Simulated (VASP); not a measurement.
# Ba16Br31 (a cell with a defect) in VASP: single point with PBE0

Aim: the single point of Ba16Br31 (a cell with a defect) with PBE0.

Program: VASP 6.6.1. These are calculated values, not measurements. Logs are shortened: lines on timing, memory, paths and dates and some standing lists are left out, and cuts for length are marked.

## Step 1: The cell of the first run

The cell holds a defect, 47 atoms: a = 16.301 Å, b = 12.755 Å, c = 9.828 Å, α = 90.00°, β = 90.00°, γ = 50.28°.

## Step 2: Single point, PBE0

Input file POSCAR:

```
Ba16Br31
1.0
   16.3012181418      0.0000000000      0.0000000000
    8.1506090709      9.8114004051      0.0000000000
    0.0000000000      0.0000000000      9.8277334038
Ba Br
16 31
Direct
    0.0600588034      0.1263708848      0.8833293867
    0.3165498338      0.6241752645      0.8801156605
    0.1864175568      0.3756578053      0.1160716986
    0.4399949759      0.8717001843      0.1124653606
    0.0576827843      0.6299034944      0.6135245621
    0.3118618382      0.1214328554      0.6133874136
    0.1875156161      0.8762656784      0.3846143868
    0.4357988406      0.3757103929      0.3825339108
    0.5651234200      0.1269619696      0.8800282727
    0.8108546227      0.6249660403      0.8830303220
    0.6881571631      0.3757083313      0.1417833348
    0.9360209792      0.8796136993      0.1127096567
    0.5743755553      0.6080925894      0.6062296988
    0.8069474227      0.1430972807      0.6063741172
    0.6879875918      0.8751040370      0.3844504700
    0.9300303796      0.3757121795      0.3805436408
    0.1999655950      0.6247388588      0.1658272802
    0.4490318279      0.1265438664      0.1657978873
    0.0526415832      0.8745404075      0.8330855753
    0.3005899611      0.3755933276      0.8330994464
    0.2000002315      0.1228276203      0.3315373342
    0.4535683493      0.6227052221      0.3302589089
    0.0488768587      0.3758494751      0.6666474919
    0.3019255675      0.8705395676      0.6675588319
    0.2422692056      0.8738933940      0.0720117249
    0.4915114894      0.3755442098      0.0742763099
    0.0074346970      0.6267139320      0.9259840690
    0.2583729969      0.1246447234      0.9258623374
    0.2390878145      0.3757198586      0.4274171841
    0.4921601075      0.8721275869      0.4254698482
    0.0083090369      0.1266405312      0.5698651417
    0.2564256086      0.6257978071      0.5704693467
    0.7010353136      0.6237085492      0.1745146092
    0.9489660397      0.1277776433      0.1747237602
    0.5514885700      0.8767862706      0.8329394147
    0.8005784510      0.3756392138      0.8296756483
    0.7007154726      0.1285184826      0.3303720986
    0.9471241729      0.6286864340      0.3315619421
    0.5449388459      0.3756196536      0.6684126345
    0.7967587888      0.8805323930      0.6677084943
    0.7405506484      0.8773804337      0.0719411284
    0.9908525232      0.3757482042      0.0722331059
    0.5175190427      0.6166126125      0.9253189302
    0.7584898103      0.1345878201      0.9254223816
    0.9887621136      0.8791803972      0.4256249430
    0.5065038330      0.1255562034      0.5703608897
    0.7591668262      0.6247684461      0.5697231631
```

Input file INCAR.step1:

```
  PREC = Accurate
  ENCUT = 520
  EDIFF = 1E-5
  ISMEAR = 0
  SIGMA = 0.01
  LREAL = Auto
  LASPH = True
  NELM = 80
  ALGO = Normal
  ISIF = 2
  LWAVE = True
  NBANDS = 218
  GGA = PE
  NELECT = 378.0
  LUSENCCL = False
```

Input file INCAR.step2:

```
  PREC = Accurate
  ENCUT = 520
  EDIFF = 1E-7
  ISMEAR = 0
  SIGMA = 0.01
  LREAL = Auto
  LASPH = True
  NELM = 80
  ALGO = Normal
  ISIF = 2
  LWAVE = False
  LCHARG = True
  GGA = PE
  LHFCALC = True
  AEXX = 0.25
  PRECFOCK = Fast
  LELF = True
  LVHAR = True
  NBANDS = 218
  ISTART = 1
  NELECT = 378.0
  LUSENCCL = False
```

Input file KPOINTS:

```
Automatic mesh
0
Gamma
  1 1 1
```

Potentials or basis: VASP PAW PBE potentials, release 64 (Ba_sv, Br).

Started as:

```
cat potpaw_PBE.64/Ba_sv/POTCAR potpaw_PBE.64/Br/POTCAR > POTCAR
cp INCAR.step1 INCAR
mpirun -np 1 vasp_gam > vasp.out
cp INCAR.step2 INCAR
mpirun -np 1 vasp_gam > vasp.out
```

OUTCAR:

```text
PREC = Accurate
   ENCUT = 520
   EDIFF = 1E-7
   ISMEAR = 0
   LREAL = Auto
   LASPH = True
   NELM = 80
   ISIF = 2
   GGA = PE
   LHFCALC = True
   AEXX = 0.25
   PRECFOCK = Fast
   ISTART = 1
   NELECT = 378.0

 ion  position               nearest neighbor table
   1  0.060  0.126  0.883-  31 3.19  42 3.20  25 3.23  28 3.25  19 3.33  36 3.33  34 3.38  23 3.74

   2  0.317  0.624  0.880-  32 3.19  25 3.20  26 3.21  43 3.25  19 3.37  20 3.37  17 3.39  39 3.63
                            24 3.65
   3  0.186  0.376  0.116-  29 3.18  27 3.21  28 3.21  42 3.22  20 3.35  18 3.36  17 3.36  21 3.74
                            38 3.75
   4  0.440  0.872  0.112-  30 3.19  43 3.21  28 3.21  25 3.23  35 3.32  33 3.36  18 3.39  22 3.72
                            21 3.77
   5  0.058  0.630  0.614-  27 3.19  45 3.20  29 3.22  32 3.23  38 3.31  40 3.35  23 3.37  19 3.75
[... 19 lines left out ...]
  15  0.688  0.875  0.384-  47 3.18  41 3.19  46 3.20  30 3.24  38 3.32  40 3.32  37 3.41  33 3.70
                            18 3.76
  16  0.930  0.376  0.381-  47 3.16  31 3.16  42 3.19  23 3.42  21 3.44  38 3.45  34 3.60  33 3.60
                            11 4.59
  17  0.200  0.625  0.166-   3 3.36  12 3.39   2 3.39   8 3.71   7 3.76
  18  0.449  0.127  0.166-   3 3.36   4 3.39   9 3.39   8 3.72  15 3.76
  19  0.053  0.875  0.833-  12 3.32   1 3.33   2 3.37   5 3.75
  20  0.301  0.376  0.833-   3 3.35   9 3.37   2 3.37
  21  0.200  0.123  0.332-   6 3.31   7 3.32  16 3.44   3 3.74   4 3.77
  22  0.454  0.623  0.330-  13 3.29   8 3.38   7 3.41  11 3.55   4 3.72
  23  0.049  0.376  0.667-   5 3.37   6 3.38  16 3.42  10 3.73   1 3.74
  24  0.302  0.871  0.668-   7 3.32   6 3.35  13 3.51   2 3.65
  25  0.242  0.874  0.072-   7 3.19   2 3.20   1 3.23   4 3.23
  26  0.492  0.376  0.074-   8 3.16   2 3.21   9 3.21  11 3.27
  27  0.007  0.627  0.926-   5 3.19   3 3.21  12 3.21  10 3.25
  28  0.258  0.125  0.926-   6 3.19   3 3.21   4 3.21   1 3.25
  29  0.239  0.376  0.427-   3 3.18   5 3.22   6 3.22   8 3.24
  30  0.492  0.872  0.425-   4 3.19   6 3.20  15 3.24  13 3.24
  31  0.008  0.127  0.570-  16 3.16  14 3.17   7 3.18   1 3.19
  32  0.256  0.626  0.570-   2 3.19   8 3.20   7 3.20   5 3.23
  33  0.701  0.624  0.175-  11 3.32   4 3.36  10 3.38  16 3.60  15 3.70
  34  0.949  0.128  0.175-  11 3.32  12 3.36   1 3.38  16 3.60   7 3.70
  35  0.551  0.877  0.833-   4 3.32  10 3.33   9 3.37   6 3.75
  36  0.801  0.376  0.830-   1 3.33  10 3.33  11 3.57  14 3.64  13 3.64
  37  0.701  0.129  0.330-  14 3.29   8 3.38  15 3.41  11 3.55  12 3.72
  38  0.947  0.629  0.332-   5 3.31  15 3.32  16 3.45   3 3.75  12 3.76
  39  0.545  0.376  0.668-   8 3.33  13 3.35  14 3.35   2 3.63   9 3.63
  40  0.797  0.881  0.668-  15 3.32   5 3.35  14 3.51   9 3.65  10 3.77
  41  0.741  0.877  0.072-  15 3.19   9 3.20  10 3.23  12 3.23
  42  0.991  0.376  0.072-  16 3.19   1 3.20  10 3.20   3 3.22
[... 229 lines left out ...]
     AMIX_MAG =   1.60;   BMIX_MAG =  1.00
  volume/ion in A,a.u.               =      33.44       225.69
  Fermi-wavevector in a.u.,A,eV,Ry     =   1.018054  1.923842 14.101527  1.036433
  Thomas-Fermi vector in A             =   2.151489
   LORBIT       =      0    0 simple, 1 ext, 2 COOP (PROOUT), +10 PAW based schemes
   GGA     = PE    functional components
   LHFCALC =     T    Hartree Fock is set to
   PRECFOCK=fast      Normal, Fast or Accurate (Low or Medium for compatibility)
   ENCUT4O =  -1.0   cutoff for four orbital integrals eV
   NKREDX  =     1    reduce k-point grid by
   NKREDY  =     1    reduce k-point grid by
   NKREDZ  =     1    reduce k-point grid by
   AEXX    =    0.2500 exact exchange contribution
   HFSCREEN=    0.0000 screening length (either q_TF or 0.3 A-1)
   HFSCREENC=   0.0000 screening length for correlation (either q_TF or 0.3 A-1)
   ENCUTFOCK=  -1.0 apply spherical cutoff to Coloumb kernel
   IVDW    =     0    specifies the selected vdW correction
   LEPSILON=     F    determine dielectric tensor
   LRPA    =     F    only Hartree local field effects (RPA)
 non-spin polarized calculation
 Gauss-broadening in eV      SIGMA  =   0.01
  energy-cutoff  :      520.00
  volume of cell :     1571.83
 maximum number of plane-waves:     21152
 NGX is ok and might be reduce to   126
  NGX = 64; NGY = 50; NGZ = 40

 number of electron     377.9999999 magnetization

 Free energy of the ion-electron system (eV)
  ---------------------------------------------------
  ext. energy  EPLUGINS =         0.00000000
  ---------------------------------------------------
  free energy    TOTEN  =      -219.34335280 eV

  energy without entropy =     -219.34335280  energy(sigma->0) =     -219.34335280

 E-fermi :   3.9701     XC(G=0):  -6.7739

 val. band max:        3.9198488504   @ k =   0.0000   0.0000   0.0000
 cond. band min:       5.3814386740   @ k =   0.0000   0.0000   0.0000
 fundamental gap:      1.4615898237
 Fermi energy:         3.9700510547

 k-point     1 :       0.0000    0.0000    0.0000
  band No.  band energies     occupation
      1     -28.3094      2.00000
      2     -28.3026      2.00000
      3     -28.2997      2.00000
      4     -28.2929      2.00000
      5     -28.2741      2.00000
      6     -28.2728      2.00000
[... 193 lines left out ...]
    200       6.4250      0.00000
    201       6.4388      0.00000
 [bands above 201 left out]

------------------------ aborting loop because EDIFF is reached ----------------------------------------

  FORCE on cell =-STRESS in cart. coord.  units (eV):
  Direction    XX          YY          ZZ          XY          YZ          ZX
  --------------------------------------------------------------------------------------
  -------------------------------------------------------------------------------------
  Total       25.1012838     22.5199360     22.5478413      0.0047612     -0.0007570      0.7409910
  in kB       25.5859820     22.9547892     22.9832333      0.0048531     -0.0007716      0.7552993
  external PRESSURE =      23.8413348 kB  Pullay stress =       0.0000000 kB

 VOLUME and BASIS-vectors are now :
 -----------------------------------------------------------------------------
  energy-cutoff  :      520.00
  volume of cell :     1571.83
      direct lattice vectors                 reciprocal lattice vectors
    16.301218142  0.000000000  0.000000000     0.061345109 -0.050961125  0.000000000
     8.150609071  9.811400405  0.000000000     0.000000000  0.101922249  0.000000000
     0.000000000  0.000000000  9.827733404     0.000000000  0.000000000  0.101752862

 POSITION                                       TOTAL-FORCE (eV/Angst)
 -----------------------------------------------------------------------------------
      2.00903      1.23988      8.68113        -0.042347      0.008624     -0.041077
     10.24756      6.12403      8.64954         0.001122     -0.012377     -0.029134
      6.10067      3.68573      1.14072         0.011454     -0.000997      0.019075
     14.27734      8.55260      1.10528         0.020815     -0.024486      0.036125
      6.07440      6.18024      6.02956        -0.019920     -0.003892      0.039209
      6.07348      1.19143      6.02821        -0.018824      0.004348      0.040572
[... 39 lines left out ...]
      9.27999      1.23188      5.60535         0.012203      0.001497     -0.002002
     17.46759      6.12985      5.59909         0.062445      0.032849      0.031405
 -----------------------------------------------------------------------------------
    total drift:                               -0.019483      0.027523      0.009879

  FREE ENERGIE OF THE ION-ELECTRON SYSTEM (eV)
  ---------------------------------------------------
  free  energy   TOTEN  =      -219.3433527992 eV

  energy  without entropy=     -219.3433527992  energy(sigma->0) =     -219.34335280
```

It took 4.5 min on 1 × NVIDIA H100 80GB with 1 thread of AMD EPYC 7R13 (Zen 3), shared host; peak memory 2.1 GiB.

Results:

- Free energy: -219.3434 eV
- Largest force: 0.229 eV/Å

Forces in eV/Å, atoms in the order of the input:
```
Ba  -0.042  0.009 -0.041
Ba   0.001 -0.012 -0.029
Ba   0.011 -0.001  0.019
Ba   0.021 -0.024  0.036
Ba  -0.020 -0.004  0.039
Ba  -0.019  0.004  0.041
Ba   0.009 -0.015 -0.035
Ba   0.061 -0.002 -0.026
Ba   0.002  0.013 -0.030
Ba  -0.043 -0.009 -0.038
Ba   0.100 -0.003  0.206
Ba   0.022  0.023  0.036
Ba   0.020 -0.171 -0.071
Ba   0.017  0.172 -0.071
Ba   0.011  0.014 -0.033
Ba  -0.185 -0.001  0.025
Br   0.025  0.003  0.036
Br   0.020 -0.007  0.035
Br  -0.029 -0.016 -0.039
Br  -0.034  0.005 -0.042
Br   0.041  0.015 -0.059
Br  -0.039  0.037 -0.055
Br  -0.004 -0.002  0.037
Br  -0.020 -0.009  0.044
Br  -0.024  0.000 -0.001
Br  -0.039  0.004 -0.016
Br   0.027  0.000  0.002
Br   0.026  0.002  0.010
Br  -0.024 -0.002  0.009
Br  -0.019  0.020  0.005
Br   0.067 -0.030  0.030
Br   0.016  0.000  0.002
Br   0.057  0.046 -0.010
Br   0.052 -0.050 -0.013
Br  -0.024  0.020 -0.042
Br  -0.007  0.004  0.018
Br  -0.041 -0.035 -0.052
Br   0.037 -0.016 -0.058
Br  -0.069  0.004  0.059
Br  -0.009  0.002  0.045
Br  -0.025 -0.004 -0.005
Br  -0.005  0.003 -0.018
Br   0.015  0.019  0.004
Br   0.013 -0.016  0.005
Br  -0.022 -0.023  0.008
Br   0.012  0.001 -0.002
Br   0.062  0.033  0.031
```

Levels at points of the mesh, in eV from the Fermi level:
| k point | band 185 | band 186 | band 187 | band 188 | band 189 | band 190 | band 191 | band 192 | band 193 | band 194 |
| --- | --- | --- | --- | --- | --- | --- | --- | --- | --- | --- |
| (0.00, 0.00, 0.00) | -4.85 | -4.84 | -4.82 | -4.81 | -0.05 | 1.41 | 1.89 | 1.93 | 2.02 | 2.22 |

Caveat: the k points lie up to 0.64 Å⁻¹ apart; the cell carries a net charge on a neutralising background, which shifts energy and pressure; the cell is charged against a uniform background, so pressure and absolute levels hang on convention; the PAW data sets were made with another functional, which shifts forces and pressure a little; spin-orbit coupling is left out, which moves the levels of the heavy elements.
